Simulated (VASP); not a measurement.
# Te2Au (P-3m1) in VASP: further runs, part 2 of 2

VASP 6.6.1. The steps go on from the part before.

### Step 3. Relaxation of shape and atoms at fixed volume, PBEsol (24.58 Å³/atom)

This run uses another cell than the first one, of 24.58 Å³/atom.

Input file INCAR:

```
PREC     = Accurate       # precision mode
ENCUT    = 600            # plane-wave cutoff, eV
EDIFF    = 1E-6           # SCF threshold, eV
ISMEAR   = 0              # smearing method
SIGMA    = 0.1            # smearing width, eV
LREAL    = False          # projectors in reciprocal space
LASPH    = True           # aspherical terms in the spheres
NELM     = 60             # most SCF steps
ALGO     = Normal         # electronic algorithm
ISIF     = 4              # what is computed and relaxed
LWAVE    = False          # write WAVECAR
LCHARG   = False          # write CHGCAR
GGA      = PS             # functional
IBRION   = 2              # ionic algorithm
NSW      = 50             # ionic steps
EDIFFG   = -0.01          # ionic threshold
```

Input file KPOINTS:

```
regular mesh
0
Gamma
  12 12 8
```

Input file POSCAR:

```
Te2Au
1.0
    4.1134129844      0.0000000000      0.0000000000
   -2.0567064922      3.5623201408      0.0000000000
    0.0000000000      0.0000000000      5.0330153324
Te Au
2 1
Direct
    0.6666666667      0.3333333333      0.2890814050
    0.3333333333      0.6666666667      0.7109185950
    0.0000000000      0.0000000000      0.0000000000
```

Potentials or basis: VASP PAW PBE potentials, release 64 (Te, Au).

The run is started by

```console
$ cat potpaw_PBE.64/Te/POTCAR potpaw_PBE.64/Au/POTCAR > POTCAR
$ mpirun -np 1 vasp_std > vasp.out
```

OUTCAR:

```text
PREC = Accurate
   ENCUT = 600
   EDIFF = 1E-6
   ISMEAR = 0
   LREAL = False
   LASPH = True
   NELM = 60
   ISIF = 4
   GGA = PS
   IBRION = 2
   NSW = 50
   EDIFFG = -0.01

 ion  position               nearest neighbor table
   1  0.667  0.333  0.289-   3 2.79   3 2.79   3 2.79   2 3.19   2 3.19   2 3.19
   2  0.333  0.667  0.711-   3 2.79   3 2.79   3 2.79   1 3.19   1 3.19   1 3.19
   3  0.000  0.000  0.000-   1 2.79   2 2.79   1 2.79   2 2.79   1 2.79   2 2.79

  LATTYP: Found a hexagonal cell.
 ALAT       =     4.1134129844
 C/A-ratio  =     1.2235618819

  Lattice vectors:

 A1 = (   4.1134129844,   0.0000000000,   0.0000000000)
 A2 = (  -2.0567064922,   3.5623201408,   0.0000000000)
 A3 = (   0.0000000000,   0.0000000000,   5.0330153324)

Analysis of symmetry for initial positions (statically):
[... 277 lines left out ...]
      8       4.5490      2.00000
      9       7.9175      2.00000
     10       7.9175      2.00000
     11       7.9640      2.00000
     12       7.9640      2.00000
     13       9.3861      0.00000
     14      11.4897      0.00000
[... 401 lines left out ...]
      2      -2.2223      2.00000
      3       2.0158      2.00000
      4       2.5129      2.00000
      5       2.7531      2.00000
      6       3.4982      2.00000
      7       3.5029      2.00000
      8       4.5028      2.00000
      9       5.9835      2.00000
     10       6.2788      2.00000
     11       6.7448      2.00000
     12       9.8289      0.00000
     13      10.4271      0.00000
     14      12.0854      0.00000
     15      12.7411      0.00000

 [... further k-points ...]

------------------------ aborting loop because EDIFF is reached ----------------------------------------

  FORCE on cell =-STRESS in cart. coord.  units (eV):
  Direction    XX          YY          ZZ          XY          YZ          ZX
  --------------------------------------------------------------------------------------
  -------------------------------------------------------------------------------------
  Total        1.1838598      1.1838598      1.1742166     -0.0000000      0.0000000      0.0000000
  in kB       25.7186009     25.7186009     25.5091092     -0.0000000      0.0000000      0.0000000
  external PRESSURE =      25.6487703 kB  Pullay stress =       0.0000000 kB
[... 18 lines left out ...]
  FREE ENERGIE OF THE ION-ELECTRON SYSTEM (eV)
  ---------------------------------------------------
  free  energy   TOTEN  =       -11.2713326462 eV

  energy  without entropy=      -11.2651278547  energy(sigma->0) =      -11.26823025

 reached required accuracy - stopping structural energy minimisation
```

OSZICAR:

```text
N       E                     dE             d eps       ncg     rms          rms(c)
DAV:   1     0.127334327469E+03    0.12733E+03   -0.10691E+04  3938   0.145E+03
DAV:   2    -0.673409201042E+01   -0.13407E+03   -0.13170E+03  4945   0.244E+02
DAV:   3    -0.119222378597E+02   -0.51881E+01   -0.50984E+01  4875   0.490E+01
[... 19 lines left out ...]
DAV:   1    -0.112713294652E+02   -0.23537E-03   -0.27820E-02  3958   0.107E+00    0.989E-02
DAV:   2    -0.112713553667E+02   -0.25902E-04   -0.84789E-04  4532   0.198E-01    0.553E-02
DAV:   3    -0.112713376914E+02    0.17675E-04   -0.24908E-05  4626   0.465E-02    0.317E-02
DAV:   4    -0.112713328320E+02    0.48593E-05   -0.89545E-06  4315   0.275E-02    0.876E-03
DAV:   5    -0.112713326462E+02    0.18585E-06   -0.75183E-07  1994   0.790E-03
   3 F= -.11271333E+02 E0= -.11268230E+02  d E =-.125004E-02
```

It took 2.6 min on 1 thread of Intel Xeon Platinum 8488C (Sapphire Rapids), shared host; peak memory 0.36 GiB.

What came out:

| Quantity | Value |
| --- | --- |
| Free energy | -11.2713 eV |
| Energy gained by relaxing | 0.4 meV/atom |
| Ionic steps | 3 |
| Pressure after relaxing | 2.6 GPa |
| Band gap on the k mesh | zero (an odd number of electrons rules out a gap without spin polarisation) |

The path:
```tsv
step	energy change (eV)	largest force (eV/Å)	pressure (GPa)	volume (Å³)
1	0.0000	0.1139	2.75	73.75
2	-0.0010	0.0493	2.64	73.75
3	-0.0013	0.0012	2.56	73.75
```

Final structure:
```
CELL_PARAMETERS angstrom
4.11817 0.00000 0.00000
-2.05908 3.56644 0.00000
0.00000 0.00000 5.02140
ATOMIC_POSITIONS crystal
Te 0.66667 0.33333 0.29102
Te 0.33333 0.66667 0.70898
Au 0.00000 0.00000 0.00000
```

Caveat: the PAW data sets were made with another functional, which shifts forces and pressure a little; spin-orbit coupling is left out, which moves the levels of the heavy elements; an odd number of electrons without spin polarisation forces a metal; a magnetic or distorted state may lie lower.

### Step 4. Relaxation of shape and atoms at fixed volume, PBEsol (26.10 Å³/atom)

This run uses another cell than the first one, of 26.10 Å³/atom.

Input file INCAR:

```
ALGO     = Normal         # electronic algorithm
EDIFF    = 1E-6           # SCF threshold, eV
EDIFFG   = -0.01          # ionic threshold
ENCUT    = 600            # plane-wave cutoff, eV
GGA      = PS             # functional
IBRION   = 2              # ionic algorithm
ISIF     = 4              # what is computed and relaxed
ISMEAR   = 0              # smearing method
LASPH    = True           # aspherical terms in the spheres
LCHARG   = False          # write CHGCAR
LREAL    = False          # projectors in reciprocal space
LWAVE    = False          # write WAVECAR
NELM     = 100            # most SCF steps
NSW      = 50             # ionic steps
PREC     = Accurate       # precision mode
SIGMA    = 0.1            # smearing width, eV
```

Input file KPOINTS:

```
k-points
0
Gamma
  12 12 8
```

Input file POSCAR:

```
Te2Au
1.0
    4.1965346315      0.0000000000      0.0000000000
   -2.0982673158      3.6343055988      0.0000000000
    0.0000000000      0.0000000000      5.1347198113
Te Au
2 1
Direct
    0.6666666667      0.3333333333      0.2890814050
    0.3333333333      0.6666666667      0.7109185950
    0.0000000000      0.0000000000      0.0000000000
```

The run is started by

```console
$ cat potpaw_PBE.64/Te/POTCAR potpaw_PBE.64/Au/POTCAR > POTCAR
$ mpirun -np 1 vasp_std > vasp.out
```

Wall time 3.2 min (1 thread of Intel Xeon Platinum 8488C (Sapphire Rapids), shared host); peak memory 0.37 GiB.

The run converged. Its results:

- Free energy: -11.2715 eV
- Energy gained by relaxing: 0.4 meV/atom
- Ionic steps: 3
- Pressure after relaxing: -2.3 GPa
- Band gap on the k mesh: zero (an odd number of electrons rules out a gap without spin polarisation)

The path:
```tsv
step	energy change (eV)	largest force (eV/Å)	pressure (GPa)	volume (Å³)
1	0.0000	0.0995	-2.42	78.31
2	-0.0009	0.0579	-2.36	78.31
3	-0.0013	0.0008	-2.26	78.31
```

Final structure:
```
Te Au
1.0
     4.19084    0.00000    0.00000
    -2.09542    3.62938    0.00000
     0.00000    0.00000    5.14867
Te Au
2 1
Cartesian
  2.0954 1.2098 1.4769
  0.0000 2.4196 3.6717
  -2.0954 3.6294 5.1487
```

Levels at points of the mesh, in eV from the Fermi level:
```tsv
k point	band 9	band 10	band 11	band 12	band 13	band 14
(0.00, 0.00, 0.00)	-0.40	-0.40	-0.27	-0.27	1.09	2.82
(0.50, 0.00, 0.00)	-3.48	-3.35	-2.60	-0.92	1.92	3.52
(0.00, 0.00, 0.50)	-2.06	-1.48	-1.48	1.35	1.35	4.02
(0.50, 0.00, 0.50)	-4.08	-1.68	-0.84	-0.65	0.36	3.88
```

Caveat: the PAW data sets were made with another functional, which shifts forces and pressure a little; spin-orbit coupling is left out, which moves the levels of the heavy elements; an odd number of electrons without spin polarisation forces a metal; a magnetic or distorted state may lie lower.

### Step 5. Single point, PBEsol

Input file INCAR:

```
ALGO = Normal
EDIFF = 1E-6
ENCUT = 500
GGA = PS
GGA_COMPAT = False
ISIF = 2
ISMEAR = 0
LASPH = True
LCHARG = False
LREAL = False
LWAVE = False
NBANDS = 18
NELM = 120
PREC = Accurate
SIGMA = 0.1
```

KPOINTS is that of step 4.

Input file POSCAR:

```
Te2Au
1.0
    4.0780000000      0.0000000000      0.0000000000
   -2.0390000000      3.5316515966      0.0000000000
    0.0000000000      0.0000000000      5.0000000000
Te Au
2 1
Direct
    0.6666666667      0.3333333333      0.2926542245
    0.3333333333      0.6666666667      0.7073457755
    0.0000000000      0.0000000000      0.0000000000
```

The run is started by

```console
$ cat potpaw_PBE.64/Te/POTCAR potpaw_PBE.64/Au/POTCAR > POTCAR
$ mpirun -np 1 vasp_std > vasp.out
```

It took 2.6 min on 1 thread of Intel Xeon 8481C, shared host; peak memory 0.29 GiB.

Results (log left out):

- Free energy: -11.2304 eV
- Pressure: 5.0 GPa
- Largest force: 0.005 eV/Å
- Band gap on the k mesh: zero (an odd number of electrons rules out a gap without spin polarisation)

Forces in eV/Å, atoms in the order of the input:
```
Te   0.000  0.000 -0.005
Te   0.000  0.000  0.005
Au   0.000  0.000  0.000
```

Stress tensor (GPa, compression positive):
```
5.12 0.00 0.00
0.00 5.12 0.00
0.00 0.00 4.71
```

Levels at points of the mesh, in eV from the Fermi level:
| k point | band 7 | band 8 | band 9 | band 10 | band 11 | band 12 | band 13 | band 14 | band 15 | band 16 |
| --- | --- | --- | --- | --- | --- | --- | --- | --- | --- | --- |
| (0.00, 0.00, 0.00) | -4.91 | -3.93 | -0.45 | -0.45 | -0.43 | -0.43 | 1.00 | 3.20 | 3.30 | 5.85 |
| (0.50, 0.00, 0.00) | -4.58 | -3.94 | -3.80 | -3.79 | -2.80 | -1.07 | 2.22 | 3.68 | 4.60 | 5.26 |
| (0.00, 0.00, 0.50) | -4.94 | -2.22 | -1.99 | -1.74 | -1.74 | 1.53 | 1.53 | 4.01 | 4.64 | 4.64 |
| (0.50, 0.00, 0.50) | -4.68 | -4.64 | -4.40 | -1.78 | -1.09 | -0.79 | 0.52 | 4.33 | 4.65 | 6.56 |

Caveat: the cell stands under pressure; the PAW data sets were made with another functional, which shifts forces and pressure a little; spin-orbit coupling is left out, which moves the levels of the heavy elements; an odd number of electrons without spin polarisation forces a metal; a magnetic or distorted state may lie lower.

### Step 6. Relaxation of shape and atoms at fixed volume, PBEsol (26.86 Å³/atom)

This run uses another cell than the first one, of 26.86 Å³/atom.

Input file INCAR:

```
SYSTEM = Te2Au
PREC = Accurate
ENCUT = 600
EDIFF = 1E-6
ISMEAR = 0
SIGMA = 0.1
LREAL = .FALSE.
LASPH = .TRUE.
NELM = 100
ALGO = Normal
ISIF = 4
LWAVE = .FALSE.
LCHARG = .FALSE.
GGA = PS
IBRION = 2
NSW = 50
EDIFFG = -0.01
```

Input file KPOINTS:

```
regular mesh
0
G
  12 12 8
  0 0 0
```

Input file POSCAR:

```
Te2Au
1.0
    4.2321042369      0.0000000000      0.0000000000
   -2.1160521185      3.6651097806      0.0000000000
    0.0000000000      0.0000000000      5.1958224486
Te Au
2 1
Direct
    0.6666666667      0.3333333333      0.2868431609
    0.3333333333      0.6666666667      0.7131568391
    0.0000000000      0.0000000000      0.0000000000
```

Potentials or basis: VASP PAW PBE potentials, release 64 (Te, Au).

The run is started by

```console
$ cat potpaw_PBE.64/Te/POTCAR potpaw_PBE.64/Au/POTCAR > POTCAR
$ mpirun -np 1 vasp_std > vasp.out
```

Run time: 2 min. Hardware: 1 thread of Intel Xeon 6975P-C (Granite Rapids), shared host; peak memory 0.38 GiB.

Results (log left out):

```
Free energy               : -11.2266 eV
Energy gained by relaxing : 0.5 meV/atom
Ionic steps               : 3
Pressure after relaxing   : -4.0 GPa
Band gap on the k mesh    : zero (an odd number of electrons rules out a gap without spin polarisation)
```

The path:
| step | energy change (eV) | largest force (eV/Å) | pressure (GPa) | volume (Å³) |
| --- | --- | --- | --- | --- |
| 1 | 0.0000 | 0.0960 | -4.22 | 80.59 |
| 2 | -0.0009 | 0.0624 | -4.16 | 80.59 |
| 3 | -0.0015 | 0.0016 | -4.03 | 80.59 |

Final structure:
```
CELL_PARAMETERS angstrom
4.22472 0.00000 0.00000
-2.11236 3.65872 0.00000
0.00000 0.00000 5.21400
ATOMIC_POSITIONS crystal
Te 0.66667 0.33333 0.28433
Te 0.33333 0.66667 0.71567
Au 0.00000 0.00000 0.00000
```

Levels at points of the mesh, in eV from the Fermi level:
| k point | band 9 | band 10 | band 11 | band 12 | band 13 | band 14 |
| --- | --- | --- | --- | --- | --- | --- |
| (0.00, 0.00, 0.00) | -0.38 | -0.38 | -0.20 | -0.20 | 1.12 | 2.68 |
| (0.50, 0.00, 0.00) | -3.33 | -3.19 | -2.56 | -0.86 | 1.81 | 3.43 |
| (0.00, 0.00, 0.50) | -2.02 | -1.38 | -1.38 | 1.29 | 1.29 | 4.03 |
| (0.50, 0.00, 0.50) | -3.99 | -1.65 | -0.74 | -0.60 | 0.32 | 3.72 |

Caveat: the PAW data sets were made with another functional, which shifts forces and pressure a little; spin-orbit coupling is left out, which moves the levels of the heavy elements; an odd number of electrons without spin polarisation forces a metal; a magnetic or distorted state may lie lower.

### Step 7. Overview

| task | cell | cutoff (eV) | gap on the mesh (eV) | pressure (GPa) |
| --- | --- | --- | --- | --- |
| relaxation of cell and atoms | relaxed from a = 4.078, b = 4.078, c = 5.000 Å, angles 90.0, 90.0, 120.0°, 3 atoms, atomic positions A | 600 | none | 0.0 |
| relaxation of shape and atoms at fixed volume | relaxed from a = 4.113, b = 4.113, c = 5.033 Å, angles 90.0, 90.0, 120.0°, 3 atoms, atomic positions B | 600 | none | 2.6 |
| relaxation of shape and atoms at fixed volume | relaxed from a = 4.197, b = 4.197, c = 5.135 Å, angles 90.0, 90.0, 120.0°, 3 atoms, atomic positions B | 600 | none | -2.3 |
| single point | a = 4.078, b = 4.078, c = 5.000 Å, angles 90.0, 90.0, 120.0°, 3 atoms, atomic positions C | 500 | none | 5.0 |
| relaxation of shape and atoms at fixed volume | relaxed from a = 4.232, b = 4.232, c = 5.196 Å, angles 90.0, 90.0, 120.0°, 3 atoms, atomic positions D | 600 | none | -4.0 |

Alike in all rows: level PBEsol; potentials or basis VASP PAW PBE potentials, release 64 (Te, Au); no spin polarisation; k mesh 12 × 12 × 8; smearing gaussian 0.1 eV.

Caveats: the PAW data sets were made with another functional, which shifts forces and pressure a little; spin-orbit coupling is left out, which moves the levels of the heavy elements; an odd number of electrons without spin polarisation forces a metal; a magnetic or distorted state may lie lower; the cell stands under pressure (at least some runs).

Absolute energies hang on the potentials; compare differences alone.
